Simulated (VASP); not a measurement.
# Ta2O5 (C2) in VASP: a series of runs

The runs below take Ta2O5 through single point, with r2SCAN.

Program: VASP 6.6.1. These are calculated values, not measurements. Logs are shortened: lines on timing, memory, paths and dates and some standing lists are left out, and cuts for length are marked.

### Step 1. The cell of the first run

The structure is monoclinic, space group C2 (No. 5). Conventional cell: a = 5.938 Å, b = 5.052 Å, c = 5.614 Å, α = 90.00°, β = 118.59°, γ = 90.00°. Ta (site symmetry 1) has 7 O at 1.84 to 2.31 Å within 2.4 Å. O (site symmetry 1) has 3 Ta at 1.89 to 2.31 Å and 5 O at 2.23 to 2.46 Å within 2.5 Å. O (site symmetry 1) has 2 Ta at 1.84 to 1.95 Å and 1 O at 2.33 Å within 2.4 Å. O (site symmetry 2) has 4 Ta at 2.10 to 2.31 Å and 6 O at 2.27 to 2.52 Å within 2.8 Å.

### Step 2. Single point, r2SCAN (strain -0.015 along x and y, -0.030 along z)

POSCAR reads:

```
Ta2O5
1.0
    2.9688506320     -2.5261799703      0.0078131216
    2.9688506320      2.5261799703      0.0078131216
   -2.6995044209      0.0000000000      4.9226720239
Ta O
2 5
Direct
    0.2283136835      0.1530344410      0.2937755656
    0.8469655590      0.7716863165      0.7062244344
    0.6330858335      0.2167974832      0.6478207565
    0.2364297572      0.1138242488      0.9596519125
    0.2768258988      0.7231741012      0.5000000000
    0.8861757512      0.7635702428      0.0403480875
    0.7832025168      0.3669141665      0.3521792435
```

INCAR.step1 reads:

```
PREC = Accurate
ENCUT = 520
ISMEAR = 0
SIGMA = 0.05
LREAL = F
LASPH = T
NELM = 100
NBANDS = 35
GGA = PE
ALGO = Normal
EDIFF = 1E-4
LWAVE = T
LCHARG = F
```

INCAR.step2 reads:

```
PREC = Accurate
ENCUT = 520
EDIFF = 1E-7
ISMEAR = 0
SIGMA = 0.05
LREAL = F
LASPH = T
NELM = 100
ALGO = Normal
ISIF = 2
LWAVE = F
LCHARG = F
METAGGA = R2SCAN
LMIXTAU = T
NBANDS = 35
ISTART = 1
```

KPOINTS reads:

```
Automatic mesh
0
Gamma
  6 6 6
```

Potentials or basis: VASP PAW PBE potentials, release 64 (Ta_pv, O).

The run is started by

```
$ cat potpaw_PBE.64/Ta_pv/POTCAR potpaw_PBE.64/O/POTCAR > POTCAR
$ cp INCAR.step1 INCAR
$ mpirun -np 1 vasp_std > vasp.out
$ cp INCAR.step2 INCAR
$ mpirun -np 1 vasp_std > vasp.out
```

OUTCAR:

```text
PREC = Accurate
   ENCUT = 520
   EDIFF = 1E-7
   ISMEAR = 0
   LREAL = F
   LASPH = T
   NELM = 100
   ISIF = 2
   METAGGA = R2SCAN
   ISTART = 1

 ion  position               nearest neighbor table
   1  0.228  0.153  0.294-   4 1.84   7 1.89   6 1.95   3 2.00   5 2.10   5 2.31   7 2.31   2 2.98
                             2 3.27   2 3.27   2 3.27
   2  0.847  0.772  0.706-   6 1.84   3 1.89   4 1.95   7 2.00   5 2.10   5 2.31   3 2.31   1 2.98
                             1 3.27   1 3.27   1 3.27
   3  0.633  0.217  0.648-   2 1.89   1 2.00   2 2.31
   4  0.236  0.114  0.960-   1 1.84   2 1.95
   5  0.277  0.723  0.500-   2 2.10   1 2.10   2 2.31   1 2.31
   6  0.886  0.764  0.040-   2 1.84   1 1.95
   7  0.783  0.367  0.352-   1 1.89   2 2.00   1 2.31

  LATTYP: Found a base centered monoclinic cell.
 ALAT       =     5.9377218257
 B/A-ratio  =     0.8508919900
 C/A-ratio  =     0.9455258833
 COS(beta)  =    -0.4785199647

  Lattice vectors:

 A1 = (   2.9688506320,  -2.5261799703,   0.0078131216)
 A2 = (   2.9688506320,   2.5261799703,   0.0078131216)
 A3 = (  -2.6995044209,   0.0000000000,   4.9226720239)

Analysis of symmetry for initial positions (statically):
=====================================================================
 Subroutine PRICEL returns:
 Original cell was already a primitive cell.

 Routine SETGRP: Setting up the symmetry group for a
 base centered monoclinic supercell.

 Subroutine GETGRP returns: Found  2 space group operations
 (whereof  2 operations were pure point group operations)
 out of a pool of  4 trial point group operations.

The static configuration has the point symmetry C_2 .

Analysis of symmetry for dynamics (positions and initial velocities):
=====================================================================
 Subroutine PRICEL returns:
 Original cell was already a primitive cell.

 Routine SETGRP: Setting up the symmetry group for a
 base centered monoclinic supercell.

 Subroutine GETGRP returns: Found  2 space group operations
 (whereof  2 operations were pure point group operations)
 out of a pool of  4 trial point group operations.

The dynamic configuration has the point symmetry C_2 .

 Subroutine INISYM returns: Found  2 space group operations
 (whereof  2 operations are pure point group operations),
 and found     1 'primitive' translations

----------------------------------------------------------------------------------------

                                     Primitive cell

  volume of cell :      73.9452

  direct lattice vectors                    reciprocal lattice vectors
     2.968850632 -2.526179970  0.007813122     0.168172641 -0.197927308  0.092222839
     2.968850632  2.526179970  0.007813122     0.168172641  0.197927308  0.092222839
    -2.699504421  0.000000000  4.922672024    -0.000533837  0.000000000  0.202848961

  length of vectors
     3.898168847  3.898168847  5.614269674     0.275612605  0.275612605  0.202849663

  position of ions in fractional coordinates (direct lattice)
     0.228313683  0.153034441  0.293775566
     0.846965559  0.771686317  0.706224434
     0.633085833  0.216797483  0.647820757
     0.236429757  0.113824249  0.959651912
     0.276825899  0.723174101  0.500000000
     0.886175751  0.763570243  0.040348087
     0.783202517  0.366914167  0.352179243

  ion indices of the primitive-cell ions
   primitive index   ion index
                 1           1
                 2           2
                 3           3
                 4           4
                 5           5
                 6           6
                 7           7

----------------------------------------------------------------------------------------

 KPOINTS: Automatic mesh

Automatic generation of k-mesh.
 Grid dimensions read from file:
 generate k-points for:    6    6    6

 Generating k-lattice:

  Cartesian coordinates                     Fractional coordinates (reciprocal lattice)
     0.028028774 -0.032987885  0.015370473     0.166666667 -0.000000000  0.000000000
     0.028028774  0.032987885  0.015370473    -0.000000000  0.166666667  0.000000000
    -0.000088973  0.000000000  0.033808160     0.000000000  0.000000000  0.166666667

  Length of vectors
     0.045935434  0.045935434  0.033808277

  Shift w.r.t. Gamma in fractional coordinates (k-lattice)
     0.000000000  0.000000000  0.000000000

 Subroutine IBZKPT returns following result:
 ===========================================

 Found     68 irreducible k-points:

 Following reciprocal coordinates:
            Coordinates               Weight
  0.000000  0.000000  0.000000      1.000000
  0.166667  0.000000  0.000000      4.000000
  0.333333  0.000000  0.000000      4.000000
  0.500000  0.000000  0.000000      2.000000
  0.166667  0.166667  0.000000      2.000000
  0.333333  0.166667  0.000000      4.000000
[... 16 lines left out ...]
 -0.333333  0.166667  0.166667      4.000000
 -0.166667  0.166667  0.166667      4.000000
 [... further k-points ...]
   k-points           NKPTS =     68   k-points in BZ     NKDIM =     68   number of bands    NBANDS=     35
   number of dos      NEDOS =    301   number of ions     NIONS =      7
   total plane-waves  NPLWV =  37800
   dimension x,y,z NGX =    30 NGY =   30 NGZ =   42
   dimension x,y,z NGXF=    60 NGYF=   60 NGZF=   84
   ions per type =               2   5
   NGX,Y,Z   is equivalent  to a cutoff of  12.79, 12.79, 12.44 a.u.
   NGXF,Y,Z  is equivalent  to a cutoff of  25.59, 25.59, 24.87 a.u.
 SYSTEM =  unknown system
   PREC   = accura    normal or accurate (medium, high low for compatibility)
   ISTART =      1    job   : 0-new  1-cont  2-samecut
   ICHARG =      0    charge: 1-file 2-atom 10-const
   ISPIN  =      1    spin polarized calculation?
   LNONCOLLINEAR =      F non collinear calculations
   LSORBIT =      F    spin-orbit coupling
   LASPH  =      T    aspherical Exc in radial PAW
   ENCUT  =  520.0 eV  38.22 Ry    6.18 a.u.   7.25  7.25 10.44*2*pi/ulx,y,z
   NELM   =    100;   NELMIN=  2; NELMDL=  0     # of ELM steps
   EDIFF  = 0.1E-06   stopping-criterion for ELM
   LREAL  =      F    real-space projection
   EDIFFG = 0.1E-05   stopping-criterion for IOM
   NSW    =      0    number of steps for IOM
   IBRION =     -1    ionic relax: 0-MD 1-quasi-New 2-CG
   NFREE  =      0    steps in history (QN), initial steepest desc. (CG)
   ISIF   =      2    stress and relaxation
   ISYM   =      2    0-nonsym 1-usesym 2-fastsym
   POTIM  = 0.5000    time-step for ionic-motion
   TEBEG  =    0.0;   TEEND  =   0.0 temperature during run
   PSTRESS=    0.0 pullay stress
   NELECT =      52.0000    total number of electrons
   NUPDOWN=      -1.0000    fix difference up-down
   EMIN   =  10.00;   EMAX   =-10.00  energy-range for DOS
   EFERMI =   0.00;   METHOD = LEGACY
   ISMEAR =     0;   SIGMA  =   0.05  broadening in eV -4-tet -1-fermi 0-gaus
   EFERMI_NEDOS =   21; number of points for ismear=-14 and -15
   IALGO  =     38    algorithm
   IMIX   =      4    mixing-type and parameters
     AMIX     =   0.40;   BMIX     =  1.00
     AMIX_MAG =   1.60;   BMIX_MAG =  1.00
  volume/ion in A,a.u.               =      10.56        71.29
  Fermi-wavevector in a.u.,A,eV,Ry     =   1.455814  2.751090 28.836126  2.119395
  Thomas-Fermi vector in A             =   2.572805
   LORBIT       =      0    0 simple, 1 ext, 2 COOP (PROOUT), +10 PAW based schemes
   METAGGA = R2SCAN    functional components
   LHFCALC =     F    Hartree Fock is set to
   AEXX    =    0.0000 exact exchange contribution
   IVDW    =     0    specifies the selected vdW correction
   LEPSILON=     F    determine dielectric tensor
   LRPA    =     F    only Hartree local field effects (RPA)
 non-spin polarized calculation
 Gauss-broadening in eV      SIGMA  =   0.05
  energy-cutoff  :      520.00
  volume of cell :       73.95
 maximum number of plane-waves:      2016
 NGX is ok and might be reduce to    30
   NGX = 15   NGY = 15   NGZ = 21

 number of electron      51.9999992 magnetization

 Free energy of the ion-electron system (eV)
  ---------------------------------------------------
  ext. energy  EPLUGINS =         0.00000000
  ---------------------------------------------------
  free energy    TOTEN  =      -145.32530719 eV

  energy without entropy =     -145.32530719  energy(sigma->0) =     -145.32530719

 E-fermi :   3.7974     XC(G=0): -12.4562

 val. band max:        3.4656604649   @ k =   0.0000   0.0000   0.0000
 cond. band min:       6.4031034123   @ k =   0.5000   0.0000   0.0000
 fundamental gap:      2.9374429474
 Fermi energy:         3.7974088724

 k-point     1 :       0.0000    0.0000    0.0000
  band No.  band energies     occupation
      1     -32.7159      2.00000
      2     -32.3899      2.00000
      3     -32.2130      2.00000
      4     -32.1991      2.00000
      5     -32.1237      2.00000
      6     -31.9540      2.00000
[... 27 lines left out ...]
     34      10.9597      0.00000
     35      11.9029      0.00000

 k-point     2 :       0.1667    0.0000    0.0000
  band No.  band energies     occupation
      1     -32.6940      2.00000
      2     -32.3973      2.00000
      3     -32.2315      2.00000
      4     -32.2051      2.00000
      5     -32.1226      2.00000
      6     -31.9790      2.00000
[... 27 lines left out ...]
     34      10.9587      0.00000
     35      11.7645      0.00000

 k-point     3 :       0.3333    0.0000    0.0000
  band No.  band energies     occupation
      1     -32.6467      2.00000
      2     -32.4009      2.00000
      3     -32.2752      2.00000
      4     -32.2346      2.00000
      5     -32.1081      2.00000
      6     -32.0311      2.00000
[... 27 lines left out ...]
     34      11.1421      0.00000
     35      11.7912      0.00000

 k-point     4 :       0.5000    0.0000    0.0000
  band No.  band energies     occupation
      1     -32.6219      2.00000
      2     -32.3854      2.00000
      3     -32.3131      2.00000
      4     -32.2550      2.00000
      5     -32.0879      2.00000
      6     -32.0664      2.00000
[... 27 lines left out ...]
     34      11.1904      0.00000
     35      11.8890      0.00000

 k-point     5 :       0.1667    0.1667    0.0000
  band No.  band energies     occupation
      1     -32.6477      2.00000
      2     -32.4214      2.00000
      3     -32.2517      2.00000
      4     -32.1931      2.00000
      5     -32.1002      2.00000
      6     -32.0501      2.00000
[... 638 lines left out ...]
 k-point    22 :       0.5000    0.1667    0.1667
  band No.  band energies     occupation
      1     -32.6418      2.00000
      2     -32.4069      2.00000
      3     -32.3539      2.00000
      4     -32.2108      2.00000
      5     -32.1538      2.00000
      6     -31.9865      2.00000
[... 27 lines left out ...]
     34      11.2961      0.00000
     35      11.4705      0.00000

 k-point    23 :      -0.3333    0.1667    0.1667
  band No.  band energies     occupation
      1     -32.6827      2.00000
      2     -32.4114      2.00000
      3     -32.3042      2.00000
      4     -32.1997      2.00000
      5     -32.1633      2.00000
      6     -31.9592      2.00000
[... 27 lines left out ...]
     34      11.2101      0.00000
     35      11.6732      0.00000

 k-point    24 :      -0.1667    0.1667    0.1667
  band No.  band energies     occupation
      1     -32.6761      2.00000
      2     -32.3974      2.00000
      3     -32.2695      2.00000
      4     -32.2078      2.00000
      5     -32.1319      2.00000
      6     -31.9800      2.00000
[... 27 lines left out ...]
     34      11.2269      0.00000
     35      11.8298      0.00000

 [... further k-points ...]

------------------------ aborting loop because EDIFF is reached ----------------------------------------

  FORCE on cell =-STRESS in cart. coord.  units (eV):
  Direction    XX          YY          ZZ          XY          YZ          ZX
  --------------------------------------------------------------------------------------
  -------------------------------------------------------------------------------------
  Total        9.0802806      7.3590302     15.0561157      0.0000000      0.0000000      0.8494371
  in kB      196.7433249    159.4488250    326.2223264      0.0000000      0.0000000     18.4048357
  external PRESSURE =     227.4714921 kB  Pullay stress =       0.0000000 kB

 VOLUME and BASIS-vectors are now :
 -----------------------------------------------------------------------------
  energy-cutoff  :      520.00
  volume of cell :       73.95
      direct lattice vectors                 reciprocal lattice vectors
     2.968850632 -2.526179970  0.007813122     0.168172641 -0.197927308  0.092222839
     2.968850632  2.526179970  0.007813122     0.168172641  0.197927308  0.092222839
    -2.699504421  0.000000000  4.922672024    -0.000533837  0.000000000  0.202848961

 POSITION                                       TOTAL-FORCE (eV/Angst)
 -----------------------------------------------------------------------------------
      0.33912     -0.19017      1.44914         0.035345     -0.539767      1.218875
      2.89908     -0.19017      3.48916        -0.035345     -0.539767     -1.218875
      0.77438     -1.05162      3.19565         0.337506      0.466546      0.710048
     -1.55073     -0.30972      4.72679         1.547202     -0.119123     -0.855214
      1.61910      1.12756      2.46915        -0.000000      0.384688     -0.000000
      4.78893     -0.30972      0.21151        -1.547202     -0.119123      0.855214
      2.46382     -1.05162      1.74265        -0.337506      0.466546     -0.710048
 -----------------------------------------------------------------------------------
    total drift:                               -0.000000     -0.000945      0.000000

  FREE ENERGIE OF THE ION-ELECTRON SYSTEM (eV)
  ---------------------------------------------------
  free  energy   TOTEN  =      -145.3253071930 eV

  energy  without entropy=     -145.3253071930  energy(sigma->0) =     -145.32530719
```

Wall time 12 min (1 thread of Intel Xeon Platinum 8488C (Sapphire Rapids), shared host); peak memory 0.29 GiB.

What came out:

| Quantity | Value |
| --- | --- |
| Free energy | -145.3253 eV |
| Pressure | 22.7 GPa |
| Largest force | 1.772 eV/Å |
| Band gap on the k mesh | 2.94 eV, indirect (least direct gap 3.58 eV) |

Forces on the atoms (eV/Å):
```
Ta   0.035 -0.540  1.219
Ta  -0.035 -0.540 -1.219
O    0.338  0.467  0.710
O    1.547 -0.119 -0.855
O    0.000  0.385  0.000
O   -1.547 -0.119  0.855
O   -0.338  0.467 -0.710
```

Stress tensor (GPa, compression positive):
```
19.67  0.00  1.84
 0.00 15.94  0.00
 1.84  0.00 32.62
```

Levels at points of the mesh, in eV from the valence-band top:
```tsv
k point	band 22	band 23	band 24	band 25	band 26	band 27	band 28	band 29	band 30	band 31
(0.00, 0.00, 0.00)	-2.22	-2.01	-1.67	-1.17	0.00	4.14	4.51	4.89	5.06	5.82
(0.50, 0.00, 0.00)	-2.21	-1.85	-1.01	-0.93	-0.73	2.94	4.46	4.86	5.47	6.29
(0.50, 0.50, 0.00)	-2.18	-1.54	-1.27	-0.57	-0.31	3.49	3.59	4.58	5.69	6.11
(0.00, 0.00, 0.50)	-2.18	-1.97	-1.29	-0.97	-0.94	4.70	4.73	4.94	5.38	6.11
(0.50, 0.00, 0.50)	-2.01	-1.77	-1.51	-1.19	-0.68	3.87	4.41	4.85	5.54	5.96
(0.50, 0.50, 0.50)	-2.00	-1.96	-1.28	-0.63	-0.36	3.51	3.96	4.24	5.10	5.92
```

Caveat: the cell differs from its parent crystal (strain -0.015 along x and y, -0.030 along z); the PAW data sets were made with another functional, which shifts forces and pressure a little; spin-orbit coupling is left out, which moves the levels of the heavy elements.

### Step 3. Single point, r2SCAN (strain -0.030 along x and y, +0.015 along z)

Changes to POSCAR since step 2:

```diff
@@ -2,5 +2,5 @@
 1.0
-    2.9688506320     -2.5261799703      0.0078131216
-    2.9688506320      2.5261799703      0.0078131216
-   -2.6995044209      0.0000000000      4.9226720239
+    2.9236397086     -2.4877102245      0.0081755860
+    2.9236397086      2.4877102245      0.0081755860
+   -2.6583952165      0.0000000000      5.1510434065
 Ta O
```

INCAR.step1 reads:

```
ALGO = Normal ; EDIFF = 1E-4
ENCUT = 520 ; GGA = PE
ISMEAR = 0 ; LASPH = True
LCHARG = False ; LREAL = False
LWAVE = True ; NBANDS = 35
NELM = 60 ; PREC = Accurate
SIGMA = 0.05
```

INCAR.step2 reads:

```
ALGO = Normal ; EDIFF = 1E-7
ENCUT = 520 ; ISIF = 2
ISMEAR = 0 ; ISTART = 1
LASPH = True ; LCHARG = False
LMIXTAU = True ; LREAL = False
LWAVE = False ; METAGGA = R2SCAN
NBANDS = 35 ; NELM = 60
PREC = Accurate ; SIGMA = 0.05
```

KPOINTS reads:

```
k-points
0
Gamma
  6 6 6
```

Potentials or basis: VASP PAW PBE potentials, release 64 (Ta_pv, O).

The run is started by

```
$ cat potpaw_PBE.64/Ta_pv/POTCAR potpaw_PBE.64/O/POTCAR > POTCAR
$ cp INCAR.step1 INCAR
$ mpirun -np 1 vasp_std > vasp.out
$ cp INCAR.step2 INCAR
$ mpirun -np 1 vasp_std > vasp.out
```

Run time: 14 min. Hardware: 1 thread of Intel Xeon Platinum 8488C (Sapphire Rapids), shared host; peak memory 0.3 GiB.

The run converged. Its results:

```
Free energy            : -145.4791 eV
Pressure               : 13.1 GPa
Largest force          : 1.758 eV/Å
Band gap on the k mesh : 2.63 eV, indirect (least direct gap 3.11 eV)
```

Forces on the atoms (eV/Å):
```
Ta   0.337 -1.420 -0.980
Ta  -0.337 -1.420  0.980
O    0.802  1.128  0.170
O    0.969 -0.113 -0.166
O    0.000  0.810  0.000
O   -0.969 -0.113  0.166
O   -0.802  1.128 -0.170
```

Stress tensor (GPa, compression positive):
```
16.60  0.00  2.02
 0.00 16.85  0.00
 2.02  0.00  5.76
```

Levels at points of the mesh, in eV from the valence-band top:
```
           k point  band 24  band 25  band 26  band 27  band 28  band 29
(0.00, 0.00, 0.00)    -1.57    -1.21    -0.24     3.84     4.26     4.52
(0.50, 0.00, 0.00)    -1.37    -0.86    -0.78     2.63     4.18     4.54
(0.50, 0.50, 0.00)    -1.17    -0.52    -0.13     3.08     3.40     4.37
(0.00, 0.00, 0.50)    -1.40    -1.02    -0.73     4.30     4.38     4.54
(0.50, 0.00, 0.50)    -1.47    -1.31    -0.63     3.55     4.04     4.66
(0.50, 0.50, 0.50)    -1.07    -0.87     0.00     3.11     3.73     3.95
```

Caveat: the cell differs from its parent crystal (strain -0.030 along x and y, +0.015 along z); the PAW data sets were made with another functional, which shifts forces and pressure a little; spin-orbit coupling is left out, which moves the levels of the heavy elements. A k mesh can miss the band edges.

[end of part 1 of 2]
